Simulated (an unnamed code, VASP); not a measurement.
**IrO2: VASP beside the unnamed code**

Wanted: the spread between two codes on one cell, functional and k mesh. The structure shown is the end of the unnamed-code relaxation below.

Program: the unnamed code. Level of theory: plane waves, with VASP 6.6.1 beside it; PBEsol. Results are calculated unless marked as measured.

## Step 1: The starting structure

The structure is tetragonal, space group P4_2/mnm (No. 136). The conventional cell has a = 4.561 Å, b = 4.561 Å, c = 3.112 Å, α = 90.00°, β = 90.00°, γ = 90.00°. Nearest to Ir lie 6 O at 1.98 to 1.99 Å. O has 3 Ir at 1.98 to 1.99 Å nearest. Farther neighbours and most contacts between anions are not listed.

Structure file:

```cif
data_structure
_symmetry_space_group_name_H-M 'P 1'
_symmetry_Int_Tables_number 1
_cell_length_a 4.5612
_cell_length_b 4.5612
_cell_length_c 3.1121
_cell_angle_alpha 90.000
_cell_angle_beta 90.000
_cell_angle_gamma 90.000
_cell_volume 64.75
loop_
_atom_site_label
_atom_site_type_symbol
_atom_site_fract_x
_atom_site_fract_y
_atom_site_fract_z
_atom_site_occupancy
Ir1 Ir 0.00000 0.00000 0.00000 1
Ir2 Ir 0.50000 0.50000 0.50000 1
O3 O 0.30656 0.30656 0.00000 1
O4 O 0.19344 0.80656 0.50000 1
O5 O 0.69344 0.69344 0.00000 1
O6 O 0.80656 0.19344 0.50000 1
```

## Step 2: unnamed code: relaxation, PBEsol

The unnamed code runs on its PAW soft_1 files.

This run makes the geometry at which the two programs are then compared.

The input, input.yaml:

```yaml
crystal:
  lattice:
    - [4.5612258, 0.0, 0.0]
    - [0.0, 4.5612258, 0.0]
    - [0.0, 0.0, 3.115789404]
  atoms:
    - { symbol: Ir, position: [0.0, 0.0, 0.0] }
    - { symbol: Ir, position: [0.5, 0.5, 0.5] }
    - { symbol: O, position: [0.3087919, 0.3087919, 0.0] }
    - { symbol: O, position: [0.1912081, 0.8087919, 0.5] }
    - { symbol: O, position: [0.6912081, 0.6912081, 0.0] }
    - { symbol: O, position: [0.8087919, 0.1912081, 0.5] }
kpoints:
  mp_grid: { grid: [10, 10, 14] }
scf:
  occupations: { method: fermi_dirac, width: 0.05 }
hamiltonian:
  xc: pbesol
  pseudopotentials: { kind: paw, paw: { folder: soft_1 }, xc_functional: pbe }
basis:
  ecutwfc: 600
output:
  forces: true
  stress: true
relax:
  f_tol: 0.005
  max_steps: 70
  cell: { stress_tol: 0.02, p_target: 0, fix: [a, b, alpha, beta, gamma] }
```

Launch:

```console
dft run input.yaml --threads 4 --pin off --max-ram 10240MiB --backend cpu --events-out ev --progress --plain --runs-dir out
```

Numbers of over 12 decimals in the logs are rounded to 6 here.

Log:

```text
Engine: dft, aarch64-unknown-linux-gnu
Pseudopotentials: kind: paw
Pseudopotential: Ir, paw, valence charge 17, recommended cutoff 420 eV (normal), soft_1/Ir.paw
Pseudopotential: O, paw, valence charge 6, recommended cutoff 420 eV (normal), soft_1/O.paw
Functional definition: PBEsol
  exchange = pbesol_x
  correlation = pbesol_c
Crystal: 6 atoms, lattice volume = 64.823 Å³
Basis set: ecut = 600 eV, 2153 PW (Γ), exchange–correlation on 80×80×50 points (8 copies of the dense FFT grid, shifted against one another)
Bands: 35, of which v1, the nominal top of the filled ones, is band 29 counted from 1 (28 counted from 0)
Symmetry: 16 space group operations
Space group: P42/mnm (ITA 136), of the structure as read, at distance tolerance 4.0e-5 Å
k-points: 168 of 1400
Non-local potential: Ir, projectors of the file, l = 0: 3, l = 1: 2, l = 2: 2, l = 3: 1
Non-local potential: O, projectors of the file, l = 0: 2, l = 1: 2, l = 2: 1
PAW form: soft (Blöchl's): semilocal exchange-correlation on the pseudo side does not see the compensation charge
PAW frozen core: Ir, regenerated for the run's functional, and the local potential with it (the file was generated under x = pbe(κ = 0.804, μ = 0.219515), c = pbe(β = 0.066725))
PAW frozen core: O, regenerated for the run's functional, and the local potential with it (the file was generated under x = pbe(κ = 0.804, μ = 0.219515), c = pbe(β = 0.066725))
PAW one-centre angular grid: Ir, 590 points (default); XC on 64 Gauss nodes
PAW one-centre angular grid: O, 110 points (default); XC on 64 Gauss nodes
Initial density: superposition of atomic densities (chi_scale 0.1, normalization cell, long waves kept (reshape's long-wave potential 0.00 eV rms))
Initial wavefunctions: pseudopotential atomic-orbital guess
Functional: x = pbesol(κ = 0.804, μ = 0.123457), c = pbesol(β = 0.046)
SCF iter   1: F=—  HF=-25839.608683 eV  |F-HF|=—  |Δ(HF+E_count)|=         —  Δρ=9.33e-2  dr2=2.24e0  ethr=3.10e-3  ⟨swp⟩=6.0  Hψ=22375  notcnv=0  defer=2
preconditioner: auto → Kerker (q_TF=auto, 2.678 Å⁻¹)  [metal: Δε(μ)=0.009 eV  Ē_g=10.788 eV  σ=0.050 eV  W_gap=0.04  n_scr=18 (ndim 8)  ℏωp=29.9 eV  f_vac=0.000  D(μ)=3.09/eV (n_scr^D=30)]
SCF iter   2: F=—  HF=-25839.357129 eV  |F-HF|=—  |Δ(HF+E_count)|=   2.52e-1  Δρ=5.00e-2  dr2=6.52e-1  ethr=3.10e-3  ⟨swp⟩=2.0  Hψ=7969  notcnv=0  defer=116
SCF iter   3: F=—  HF=-25839.282790 eV  |F-HF|=—  |Δ(HF+E_count)|=   7.43e-2  Δρ=5.71e-3  dr2=2.31e-2  ethr=1.12e-3  ⟨swp⟩=2.0  Hψ=7493  notcnv=0  defer=119
SCF iter   4: F=—  HF=-25839.286989 eV  |F-HF|=—  |Δ(HF+E_count)|=   4.20e-3  Δρ=1.86e-3  dr2=3.72e-3  ethr=3.98e-5  ⟨swp⟩=2.4  Hψ=10117  notcnv=0  defer=129
SCF iter   5: F=—  HF=-25839.287901 eV  |F-HF|=—  |Δ(HF+E_count)|=   9.11e-4  Δρ=5.17e-4  dr2=2.11e-4  ethr=6.42e-6  ⟨swp⟩=2.1  Hψ=8229  notcnv=0  defer=129
SCF iter   6: F=—  HF=-25839.288010 eV  |F-HF|=—  |Δ(HF+E_count)|=   1.10e-4  Δρ=1.66e-4  dr2=2.21e-5  ethr=3.63e-7  ⟨swp⟩=2.0  Hψ=8217  notcnv=0  defer=129
SCF iter   7: F=—  HF=-25839.288037 eV  |F-HF|=—  |Δ(HF+E_count)|=   2.67e-5  Δρ=3.56e-5  dr2=7.67e-7  ethr=3.81e-8  ⟨swp⟩=2.1  Hψ=8377  notcnv=0  defer=129
SCF iter   8: F=-25839.288038 eV  HF=-25839.288038 eV  |F-HF|=1.38e-8  |Δ(HF+E_count)|=   5.59e-7  Δρ=7.53e-6  dr2=2.34e-8  ethr=1.72e-10  ⟨swp⟩=4.9  Hψ=21032  notcnv=0
SCF 1 converged in 8 iterations: F = -25839.288038 eV  dr2 = 2.34e-8
  greatest PAW one-centre occupation: 1.000 electrons in one spin orbital (limit 2), on the Ir atom at site 1 (counted from 0), in its partial waves of l = 0
relax step   1: F+E_penalty+E_count = -25839.28803770 eV  Δ(F+E_penalty+E_count) = +0.000e0 eV  max|allowed force component| = 2.720e-1 eV/Å  Δτ_max = 0.0000 Å  P = -5.648 GPa  Ω = 64.823 Å³  fix = [a, b, alpha, beta, gamma]  reactions: a -9.309, b -9.309 GPa  (8 SCF iters, dr2 threshold 1.00e-7 eV, accepted)
[...]
relax step   2: F+E_penalty+E_count = -25839.29749145 eV  Δ(F+E_penalty+E_count) = -9.454e-3 eV  max|allowed force component| = 9.564e-2 eV/Å  Δτ_max = 0.0098 Å  P = -5.521 GPa  Ω = 64.732 Å³  energy of the carried Pulay correction = +1.385e-5 eV  fix = [a, b, alpha, beta, gamma]  reactions: a -8.757, b -8.757 GPa  (5 SCF iters, dr2 threshold 6.00e-7 eV, accepted)
[...]
relax step   3: F+E_penalty+E_count = -25839.29875803 eV  Δ(F+E_penalty+E_count) = -1.267e-3 eV  max|allowed force component| = 3.849e-3 eV/Å  Δτ_max = 0.0046 Å  P = -5.893 GPa  Ω = 64.775 Å³  energy of the carried Pulay correction = +7.276e-6 eV  fix = [a, b, alpha, beta, gamma]  reactions: a -8.691, b -8.691 GPa  (4 SCF iters, dr2 threshold 6.00e-7 eV, accepted)
[...]
relax step   4: F+E_penalty+E_count = -25839.29878634 eV  Δ(F+E_penalty+E_count) = -2.830e-5 eV  max|allowed force component| = 1.088e-3 eV/Å  Δτ_max = 0.0002 Å  P = -5.687 GPa  Ω = 64.735 Å³  energy of the carried Pulay correction = +1.339e-5 eV  fix = [a, b, alpha, beta, gamma]  reactions: a -8.575, b -8.575 GPa  (3 SCF iters, dr2 threshold 2.19e-7 eV, accepted)
[...]
relax step   5: F+E_penalty+E_count = -25839.29878843 eV  Δ(F+E_penalty+E_count) = -2.097e-6 eV  max|allowed force component| = 3.974e-5 eV/Å  Δτ_max = 0.0002 Å  P = -5.741 GPa  Ω = 64.747 Å³  energy of the carried Pulay correction = +1.167e-5 eV  fix = [a, b, alpha, beta, gamma]  reactions: a -8.611, b -8.611 GPa  (3 SCF iters, dr2 threshold 2.07e-8 eV, accepted)
[...]
relax step   6: F+E_penalty+E_count = -25839.29877541 eV  Δ(F+E_penalty+E_count) = +1.302e-5 eV  max|allowed force component| = 4.099e-5 eV/Å  Δτ_max = 0.0000 Å  P = -5.741 GPa  Ω = 64.747 Å³  fix = [a, b, alpha, beta, gamma]  reactions: a -8.612, b -8.612 GPa  stress off target by 1.26e-3 GPa on what of the cell is left free  SCF on the basis re-selected at this cell (its energy is not comparable with the rows above)  (5 SCF iters)
basis re-selected at this cell: Δ(F+E_penalty+E_count) = +1.302e-5 eV, ΔP = +0.000 GPa vs the last step (what re-selecting the basis moved, of the pressure what is left beyond the Pulay correction that the steps carried, after the strain that the cell walked since its last selection, with what the two solves' SCF thresholds leave and, on support functions, any second-order correction that the steps lacked; it is no m [...]
SCF converged after 5 iterations
Free energy (F): -25839.298775 eV
Harris-Foulkes:  -25839.298775 eV  (|F-HF|=3.64e-12)
Internal energy: -25839.274218 eV  (E = F + TS)
E sigma→0 (E₀):  -25839.286497 eV
Entropy (-TS):   -0.024558 eV (-4.093 meV/atom)
Fermi energy:    14.077790 eV
--- Per-component energies (eV) ---
  E_band       = -480.561198
  E_kinetic    = 1743.149620
  E_local      = -4572.325493  (includes V_loc(G=0)·N_el)
  E_nonlocal   = 599.037793
  E_hartree    = 1676.229777
  E_xc         = -734.169190
  E_vxc        = -866.913398  (∫ρ·V_xc dr)
  E_paw        = -18886.073022  (= ΣΔE_a)
  E_vpaw       = -735.970435  (= ΣTr[D̂ρ^β])
  E_aug_tail   = 0.001105  (compensation charges beyond the density's cutoff)
  E_ewald      = -5665.796656
  E_core_change = 0.671848  (= ΣΔE_core)
  E_smearing   = -0.024558  (= −TS)
  E_closure    = 0.000000  (closes the sum)
  Σ components = -25839.298775   (vs F -25839.298775, Δ=0.00e0)
--- Forces (eV/Å), atoms counted from 1 ---
  atom   1  Ir    -0.00000000    -0.00000000    -0.00000000
  atom   2  Ir    -0.00000000    -0.00000000     0.00000000
  atom   3  O      0.00004099     0.00004099     0.00000000
  atom   4  O     -0.00004099     0.00004099     0.00000000
  atom   5  O     -0.00004099    -0.00004099    -0.00000000
  atom   6  O      0.00004099    -0.00004099    -0.00000000
  max |Σ_I F_I| component: 1.21e-17 eV/Å
--- Stress (GPa, compression-positive) ---
       -8.611813      -0.000000       0.000000
       -0.000000      -8.611813      -0.000000
        0.000000      -0.000000       0.001262
  P = ⅓ Tr σ = -5.7408 GPa (-57.408 kbar)
--- Relaxed structure (5 steps of the walk, 5 accepted, 1 SCFs on fresh bases) ---
  F+E_penalty+E_count = -25839.29877541 eV   max|allowed force component| = 4.099e-5 eV/Å   (the final SCF, on the basis selected at the relaxed cell)
  cell:  # Å, volume = 64.7466 Å³
    - [4.5612258, 0.0, 0.0]
    - [0.0, 4.5612258, 0.0]
    - [0.0, 0.0, 3.112101]
  atoms:
    - { symbol: Ir, position: [1.5648566010909261e-19, 0, 0.0] }
    - { symbol: Ir, position: [0.5, 0.5, 0.500000] }
    - { symbol: O, position: [0.306556, 0.306556, 0.0] }
    - { symbol: O, position: [0.193444, 0.806556, 0.500000] }
    - { symbol: O, position: [0.693444, 0.693444, 0.0] }
    - { symbol: O, position: [0.806556, 0.193444, 0.500000] }
```

It took 71 s on 4 threads of Arm Neoverse N1, shared host; peak memory 0.75 GiB.

In the SCF lines HF is the Harris–Foulkes energy and dr2 the Hartree energy of the density residual, in eV; the loop may stop once dr2 is under the threshold and the program's other checks hold. Hψ counts applications of the Hamiltonian.

(Continued in part 2 of 2.)

[Lines on the potential files, build, host, timing and source positions are cut from VASP's logs without a mark.]

[Logs are printed without paths, hosts, clocks, repeated set-up lines and the standing remarks that a program may print on its own settings, such as how far it seeks lower states.]

[Hosts, paths, dates, database ids (printed as entryN), source tags and the programs' standing remarks are cut or masked in the printed files.]

[VASP runs that did not converge can be left out without a line of their own.]
